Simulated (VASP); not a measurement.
# HfPt3 (Pm-3m) in VASP: a series of runs

Runs on HfPt3. Level: PBEsol. Tasks: single point.

Program: VASP 6.6.1. These are calculated values, not measurements. Logs are shortened: lines on timing, memory, paths and dates and some standing lists are left out, and cuts for length are marked.

## (1) The crystal as given

The structure is cubic, space group Pm-3m (No. 221). Conventional cell: a = 4.002 Å, b = 4.002 Å, c = 4.002 Å, α = 90.00°, β = 90.00°, γ = 90.00°. Hf (site symmetry m-3m) is surrounded by 12 Pt at 2.83 Å. Pt (site symmetry 4/mmm) has 4 Hf at 2.83 Å and 8 Pt at 2.83 Å as nearest neighbours.

The cell comes from a database or a generator and needn't be the stable form of this composition.

## (2) Single point, PBEsol

Contents of INCAR:

```
  PREC = Accurate
  ENCUT = 520
  EDIFF = 1E-6
  ISMEAR = -1
  SIGMA = 0.15
  LREAL = False
  LASPH = True
  NELM = 100
  ALGO = Normal
  ISIF = 2
  LWAVE = False
  LCHARG = False
  GGA = PS
  NBANDS = 28
```

Contents of KPOINTS:

```
regular mesh
0
Gamma
  7 7 7
```

Contents of POSCAR:

```
HfPt3
1.0
    4.0024500000      0.0000000000      0.0000000000
    0.0000000000      4.0024500000      0.0000000000
    0.0000000000      0.0000000000      4.0024500000
Hf Pt
1 3
Direct
    0.0000000000      0.0000000000      0.0000000000
    0.5000000000      0.5000000000      0.0000000000
    0.5000000000      0.0000000000      0.5000000000
    0.0000000000      0.5000000000      0.5000000000
```

Potentials or basis: VASP PAW PBE potentials, release 64 (Hf_pv, Pt).

Launch:

```bash
cat potpaw_PBE.64/Hf_pv/POTCAR potpaw_PBE.64/Pt/POTCAR > POTCAR
mpirun -np 1 vasp_std > vasp.out
```

OUTCAR:

```text
PREC = Accurate
   ENCUT = 520
   EDIFF = 1E-6
   ISMEAR = -1
   LREAL = False
   LASPH = True
   NELM = 100
   ISIF = 2
   GGA = PS

 ion  position               nearest neighbor table
   1  0.000  0.000  0.000-   2 2.83   3 2.83   4 2.83   3 2.83   4 2.83   2 2.83   4 2.83   4 2.83
                             2 2.83   3 2.83   3 2.83   2 2.83
   2  0.500  0.500  0.000-   1 2.83   3 2.83   4 2.83   3 2.83   4 2.83   1 2.83   3 2.83   3 2.83
                             1 2.83   4 2.83   4 2.83   1 2.83
   3  0.500  0.000  0.500-   1 2.83   2 2.83   4 2.83   1 2.83   2 2.83   2 2.83   4 2.83   2 2.83
                             1 2.83   4 2.83   1 2.83   4 2.83
   4  0.000  0.500  0.500-   1 2.83   2 2.83   3 2.83   1 2.83   2 2.83   1 2.83   3 2.83   1 2.83
                             2 2.83   3 2.83   2 2.83   3 2.83

  LATTYP: Found a simple cubic cell.
 ALAT       =     4.0024500000

  Lattice vectors:

 A1 = (   4.0024500000,   0.0000000000,   0.0000000000)
 A2 = (   0.0000000000,   4.0024500000,   0.0000000000)
 A3 = (   0.0000000000,   0.0000000000,   4.0024500000)

Analysis of symmetry for initial positions (statically):
=====================================================================
 Subroutine PRICEL returns:
 Original cell was already a primitive cell.

 Routine SETGRP: Setting up the symmetry group for a
 simple cubic supercell.

 Subroutine GETGRP returns: Found 48 space group operations
 (whereof 48 operations were pure point group operations)
 out of a pool of 48 trial point group operations.

The static configuration has the point symmetry O_h .

Analysis of symmetry for dynamics (positions and initial velocities):
=====================================================================
 Subroutine PRICEL returns:
 Original cell was already a primitive cell.

 Routine SETGRP: Setting up the symmetry group for a
 simple cubic supercell.

 Subroutine GETGRP returns: Found 48 space group operations
 (whereof 48 operations were pure point group operations)
 out of a pool of 48 trial point group operations.

The dynamic configuration has the point symmetry O_h .

 Subroutine INISYM returns: Found 48 space group operations
 (whereof 48 operations are pure point group operations),
 and found     1 'primitive' translations

----------------------------------------------------------------------------------------

                                     Primitive cell

  volume of cell :      64.1177

  direct lattice vectors                    reciprocal lattice vectors
     4.002450000  0.000000000  0.000000000     0.249846969  0.000000000  0.000000000
     0.000000000  4.002450000  0.000000000     0.000000000  0.249846969  0.000000000
     0.000000000  0.000000000  4.002450000     0.000000000  0.000000000  0.249846969

  length of vectors
     4.002450000  4.002450000  4.002450000     0.249846969  0.249846969  0.249846969

  position of ions in fractional coordinates (direct lattice)
     0.000000000  0.000000000  0.000000000
     0.500000000  0.500000000  0.000000000
     0.500000000  0.000000000  0.500000000
     0.000000000  0.500000000  0.500000000

  ion indices of the primitive-cell ions
   primitive index   ion index
                 1           1
                 2           2
                 3           3
                 4           4

----------------------------------------------------------------------------------------

 KPOINTS: regular mesh

Automatic generation of k-mesh.
 Grid dimensions read from file:
 generate k-points for:    7    7    7

 Generating k-lattice:

  Cartesian coordinates                     Fractional coordinates (reciprocal lattice)
     0.035692424  0.000000000  0.000000000     0.142857143  0.000000000  0.000000000
     0.000000000  0.035692424  0.000000000     0.000000000  0.142857143  0.000000000
     0.000000000  0.000000000  0.035692424     0.000000000  0.000000000  0.142857143

  Length of vectors
     0.035692424  0.035692424  0.035692424

  Shift w.r.t. Gamma in fractional coordinates (k-lattice)
     0.000000000  0.000000000  0.000000000

 Subroutine IBZKPT returns following result:
 ===========================================

 Found     20 irreducible k-points:

 Following reciprocal coordinates:
            Coordinates               Weight
  0.000000  0.000000  0.000000      1.000000
  0.142857  0.000000  0.000000      6.000000
  0.285714  0.000000  0.000000      6.000000
  0.428571  0.000000  0.000000      6.000000
  0.142857  0.142857  0.000000     12.000000
  0.285714  0.142857  0.000000     24.000000
[... 12 lines left out ...]
  0.428571  0.428571  0.285714     24.000000
  0.428571  0.428571  0.428571      8.000000
   k-points           NKPTS =     20   k-points in BZ     NKDIM =     20   number of bands    NBANDS=     28
   number of dos      NEDOS =    301   number of ions     NIONS =      4
   total plane-waves  NPLWV =  27000
   dimension x,y,z NGX =    30 NGY =   30 NGZ =   30
   dimension x,y,z NGXF=    60 NGYF=   60 NGZF=   60
   ions per type =               1   3
   NGX,Y,Z   is equivalent  to a cutoff of  12.46, 12.46, 12.46 a.u.
   NGXF,Y,Z  is equivalent  to a cutoff of  24.92, 24.92, 24.92 a.u.
 SYSTEM =  unknown system
   PREC   = accura    normal or accurate (medium, high low for compatibility)
   ISTART =      0    job   : 0-new  1-cont  2-samecut
   ICHARG =      2    charge: 1-file 2-atom 10-const
   ISPIN  =      1    spin polarized calculation?
   LNONCOLLINEAR =      F non collinear calculations
   LSORBIT =      F    spin-orbit coupling
   LASPH  =      T    aspherical Exc in radial PAW
   ENCUT  =  520.0 eV  38.22 Ry    6.18 a.u.   7.44  7.44  7.44*2*pi/ulx,y,z
   NELM   =    100;   NELMIN=  2; NELMDL= -5     # of ELM steps
   EDIFF  = 0.1E-05   stopping-criterion for ELM
   LREAL  =      F    real-space projection
   EDIFFG = 0.1E-04   stopping-criterion for IOM
   NSW    =      0    number of steps for IOM
   IBRION =     -1    ionic relax: 0-MD 1-quasi-New 2-CG
   NFREE  =      0    steps in history (QN), initial steepest desc. (CG)
   ISIF   =      2    stress and relaxation
   ISYM   =      2    0-nonsym 1-usesym 2-fastsym
   POTIM  = 0.5000    time-step for ionic-motion
   TEBEG  =    0.0;   TEEND  =   0.0 temperature during run
   PSTRESS=    0.0 pullay stress
   NELECT =      40.0000    total number of electrons
   NUPDOWN=      -1.0000    fix difference up-down
   EMIN   =  10.00;   EMAX   =-10.00  energy-range for DOS
   EFERMI =   0.00;   METHOD = LEGACY
   ISMEAR =    -1;   SIGMA  =   0.15  broadening in eV -4-tet -1-fermi 0-gaus
   EFERMI_NEDOS =   21; number of points for ismear=-14 and -15
   IALGO  =     38    algorithm
   IMIX   =      4    mixing-type and parameters
     AMIX     =   0.40;   BMIX     =  1.00
     AMIX_MAG =   1.60;   BMIX_MAG =  1.00
  volume/ion in A,a.u.               =      16.03       108.17
  Fermi-wavevector in a.u.,A,eV,Ry     =   1.398843  2.643430 26.623352  1.956761
  Thomas-Fermi vector in A             =   2.521961
   LORBIT       =      0    0 simple, 1 ext, 2 COOP (PROOUT), +10 PAW based schemes
   GGA     = PS    functional components
   LHFCALC =     F    Hartree Fock is set to
   AEXX    =    0.0000 exact exchange contribution
   IVDW    =     0    specifies the selected vdW correction
   LEPSILON=     F    determine dielectric tensor
   LRPA    =     F    only Hartree local field effects (RPA)
 non-spin polarized calculation
  energy-cutoff  :      520.00
  volume of cell :       64.12
 maximum number of plane-waves:      1751
 NGX is ok and might be reduce to    30
   NGX = 15   NGY = 15   NGZ = 15

 number of electron      40.0000005 magnetization

 Free energy of the ion-electron system (eV)
  ---------------------------------------------------
  ext. energy  EPLUGINS =         0.00000000
  ---------------------------------------------------
  free energy    TOTEN  =       -35.84673236 eV

  energy without entropy =      -35.80321068  energy(sigma->0) =      -35.82497152

 E-fermi :  10.2875     XC(G=0): -13.2097

 val. band max:       10.0388579317   @ k =   0.1429   0.1429   0.0000
 cond. band min:      10.2887169619   @ k =   0.1429   0.0000   0.0000
 fundamental gap:      0.2498590302
 Fermi energy:        10.2875363727

 k-point     1 :       0.0000    0.0000    0.0000
  band No.  band energies     occupation
      1     -21.3032      2.00000
      2     -21.3032      2.00000
      3     -21.3032      2.00000
      4      -0.0692      2.00000
      5       3.0218      2.00000
      6       3.0218      2.00000
[... 20 lines left out ...]
     27      14.8169      0.00000
     28      19.4667      0.00000

 k-point     2 :       0.1429    0.0000    0.0000
  band No.  band energies     occupation
      1     -21.3151      2.00000
      2     -21.3048      2.00000
      3     -21.3048      2.00000
      4       0.2095      2.00000
      5       3.1436      2.00000
      6       3.2377      2.00000
[... 20 lines left out ...]
     27      15.0597      0.00000
     28      17.6180      0.00000

 k-point     3 :       0.2857    0.0000    0.0000
  band No.  band energies     occupation
      1     -21.3417      2.00000
      2     -21.3084      2.00000
      3     -21.3084      2.00000
      4       1.0018      2.00000
      5       3.3418      2.00000
      6       3.7657      2.00000
[... 20 lines left out ...]
     27      16.2589      0.00000
     28      16.3343      0.00000

 k-point     4 :       0.4286    0.0000    0.0000
  band No.  band energies     occupation
      1     -21.3629      2.00000
      2     -21.3113      2.00000
      3     -21.3113      2.00000
      4       2.1278      2.00000
      5       3.1479      2.00000
      6       4.2286      2.00000
[... 454 lines left out ...]
     27      15.5532      0.00000
     28      16.9278      0.00000

 k-point    19 :       0.4286    0.4286    0.2857
  band No.  band energies     occupation
      1     -21.3415      2.00000
      2     -21.3384      2.00000
      3     -21.3277      2.00000
      4       2.9569      2.00000
      5       3.2726      2.00000
      6       3.3727      2.00000
[... 20 lines left out ...]
     27      14.8284      0.00000
     28      17.4951      0.00000

 k-point    20 :       0.4286    0.4286    0.4286
  band No.  band energies     occupation
      1     -21.3364      2.00000
      2     -21.3331      2.00000
      3     -21.3331      2.00000
      4       2.8086      2.00000
      5       2.9601      2.00000
      6       2.9601      2.00000
[... 20 lines left out ...]
     27      14.1380      0.00000
     28      17.8658      0.00000

------------------------ aborting loop because EDIFF is reached ----------------------------------------

  FORCE on cell =-STRESS in cart. coord.  units (eV):
  Direction    XX          YY          ZZ          XY          YZ          ZX
  --------------------------------------------------------------------------------------
  -------------------------------------------------------------------------------------
  Total       -1.6837868     -1.6837868     -1.6837868     -0.0000000      0.0000000     -0.0000000
  in kB      -42.0745948    -42.0745948    -42.0745948     -0.0000000      0.0000000     -0.0000000
  external PRESSURE =     -42.0745948 kB  Pullay stress =       0.0000000 kB

 VOLUME and BASIS-vectors are now :
 -----------------------------------------------------------------------------
  energy-cutoff  :      520.00
  volume of cell :       64.12
      direct lattice vectors                 reciprocal lattice vectors
     4.002450000  0.000000000  0.000000000     0.249846969  0.000000000  0.000000000
     0.000000000  4.002450000  0.000000000     0.000000000  0.249846969  0.000000000
     0.000000000  0.000000000  4.002450000     0.000000000  0.000000000  0.249846969

 POSITION                                       TOTAL-FORCE (eV/Angst)
 -----------------------------------------------------------------------------------
      0.00000      0.00000      0.00000         0.000000      0.000000      0.000000
      2.00122      2.00122      0.00000         0.000000      0.000000      0.000000
      2.00122      0.00000      2.00122         0.000000      0.000000      0.000000
      0.00000      2.00122      2.00122         0.000000      0.000000      0.000000
 -----------------------------------------------------------------------------------
    total drift:                                0.000000      0.000000     -0.000000

  FREE ENERGIE OF THE ION-ELECTRON SYSTEM (eV)
  ---------------------------------------------------
  free  energy   TOTEN  =       -35.8467323553 eV

  energy  without entropy=      -35.8032106842  energy(sigma->0) =      -35.82497152
```

Run time: 22 s. Hardware: 1 thread of AMD EPYC 7R13 (Zen 3), shared host; peak memory 0.15 GiB.

Results:

| Quantity | Value |
| --- | --- |
| Free energy | -35.8467 eV |
| Pressure | -4.2 GPa |
| Band gap on the k mesh | none (metal or under the smearing width) |

Caveat: the PAW data sets were made with another functional, which shifts forces and pressure a little. The run has no spin-orbit coupling, so splittings on Hf, Pt are missing.

## (3) Single point, PBEsol

Contents of INCAR:

```
SYSTEM = HfPt3
  PREC = Accurate
  ENCUT = 520
  EDIFF = 1E-6
  ISMEAR = -1
  SIGMA = 0.15
  LREAL = .FALSE.
  LASPH = .TRUE.
  NELM = 60
  ALGO = Normal
  ISIF = 2
  LWAVE = .FALSE.
  LCHARG = .TRUE.
  GGA = PS
  LELF = .TRUE.
  LVHAR = .TRUE.
  NBANDS = 28
```

Contents of KPOINTS:

```
Automatic mesh
0
G
  7 7 7
  0 0 0
```

POSCAR is that of step 2.

Potentials or basis: VASP PAW PBE potentials, release 64 (Hf_pv, Pt).

Launch:

```bash
cat potpaw_PBE.64/Hf_pv/POTCAR potpaw_PBE.64/Pt/POTCAR > POTCAR
mpirun -np 1 vasp_std > vasp.out
```

Run time: 25 s. Hardware: 1 thread of AMD EPYC 7R13 (Zen 3), shared host; peak memory 0.15 GiB.

The run converged. Its results:

```
Free energy            : -35.8467 eV
Pressure               : -4.2 GPa
Band gap on the k mesh : none (metal or under the smearing width)
```

Levels at points of the mesh, in eV from the Fermi level:
| k point | band 18 | band 19 | band 20 | band 21 | band 22 | band 23 |
| --- | --- | --- | --- | --- | --- | --- |
| (0.00, 0.00, 0.00) | -0.40 | -0.40 | 1.43 | 1.43 | 1.43 | 2.57 |

Caveat: the PAW data sets were made with another functional, which shifts forces and pressure a little.
